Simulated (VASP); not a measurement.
**CsMg3 in VASP: the effect of strain**

Crystal: CsMg3.

```xyz
4
Lattice="3.6025 0.0000 0.0000 0.0000 4.7047 0.0000 0.0000 0.0000 8.4345" Properties=species:S:1:pos:R:3 pbc="T T T"
Cs    1.8012    0.0000    1.1605
Mg    1.8012    2.3524    6.3178
Mg    0.0000    2.3524    3.7886
Mg    0.0000    0.0000    5.6021
```

The cell comes from a database or a generator and needn't be the stable form of this composition.

The cell isn't the ideal one: strain = -0.04.

Alike in all runs:

```yaml
Program: VASP 6.6.1
Task: single point
Functional: PBE
Potentials_or_basis: VASP PAW PBE potentials, release 64 (Cs_sv, Mg)
Cutoff: 520 eV
k_mesh: 5 × 5 × 3
Occupations: fermi-dirac, width 0.05 eV
Spin: no spin polarisation
Strain_kind: biaxial_xy
Further_INCAR_settings: ALGO = Normal; EDIFF = 1e-07
```

One run gave: pressure 0.5 GPa; largest force 0.11 eV/Å. Which strain did it use?
A. -0.02
B. 0.04
C. 0
D. 0.02
E. -0.04

A.

```tsv
strain	pressure (GPa)	largest force (eV/Å)
-0.04	1.3	0.19
-0.02	0.5	0.11
-0.01	0.2	0.10
0	-0.1	0.08
0.01	-0.3	0.08
0.02	-0.6	0.12
0.04	-1.0	0.16
```

Cost: 7 timed runs behind this (PBE single point; inputs of 4 atoms) took 28 to 36 s of wall time each (median 31 s), on one MPI rank of Intel Xeon Platinum 8259CL (Skylake/Cascade Lake). Launch command: `mpirun -np 1 vasp_std > vasp.out`. The hosts were shared with other jobs, which can slow a run.
